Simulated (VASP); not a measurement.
A run of VASP 6.6.1:

Contents of INCAR:

```
PREC     = Accurate       # precision mode
ENCUT    = 520            # plane-wave cutoff, eV
EDIFF    = 1E-6           # SCF threshold, eV
ISMEAR   = -1             # smearing method
SIGMA    = 0.05           # smearing width, eV
LREAL    = False          # projectors in reciprocal space
LASPH    = True           # aspherical terms in the spheres
NELM     = 150            # most SCF steps
ALGO     = Fast           # electronic algorithm
ISIF     = 2              # what is computed and relaxed
LWAVE    = False          # write WAVECAR
LCHARG   = False          # write CHGCAR
ISPIN    = 2              # spin polarisation
MAGMOM   = 0 2.5 2.5 2.5 0 # initial moments
LORBIT   = 11             # projections on sites
LMAXMIX  = 4              # l up to which the mixer works
GGA      = PE             # functional
```

The input KPOINTS:

```
regular mesh
0
Gamma
  7 7 7
```

POSCAR

```
ZnNi3C
1.0
    3.7662530000      0.0000000000      0.0000000000
    0.0000000000      3.7662530000      0.0000000000
    0.0000000000      0.0000000000      3.7662530000
Zn Ni C
1 3 1
Direct
    0.0000000000      0.0000000000      0.0000000000
    0.5000000000      0.0000000000      0.5000000000
    0.5000000000      0.5000000000      0.0000000000
    0.0000000000      0.5000000000      0.5000000000
    0.5000000000      0.5000000000      0.5000000000
```

Potentials or basis: VASP PAW PBE potentials, release 64 (Zn, Ni, C).

Run with:

```console
$ cat potpaw_PBE.64/Zn/POTCAR potpaw_PBE.64/Ni/POTCAR potpaw_PBE.64/C/POTCAR > POTCAR
$ mpirun -np 1 vasp_std > vasp.out
```

Hardware: 1 thread of Intel(R) Xeon(R) 6975P-C (Granite Rapids) (shared host).

Estimate the wall time of this run.

It took 38 s on 1 thread of Intel(R) Xeon(R) 6975P-C (Granite Rapids) (shared host), peak memory 0.19 GiB. Counts: scf iterations 16, k points 20.
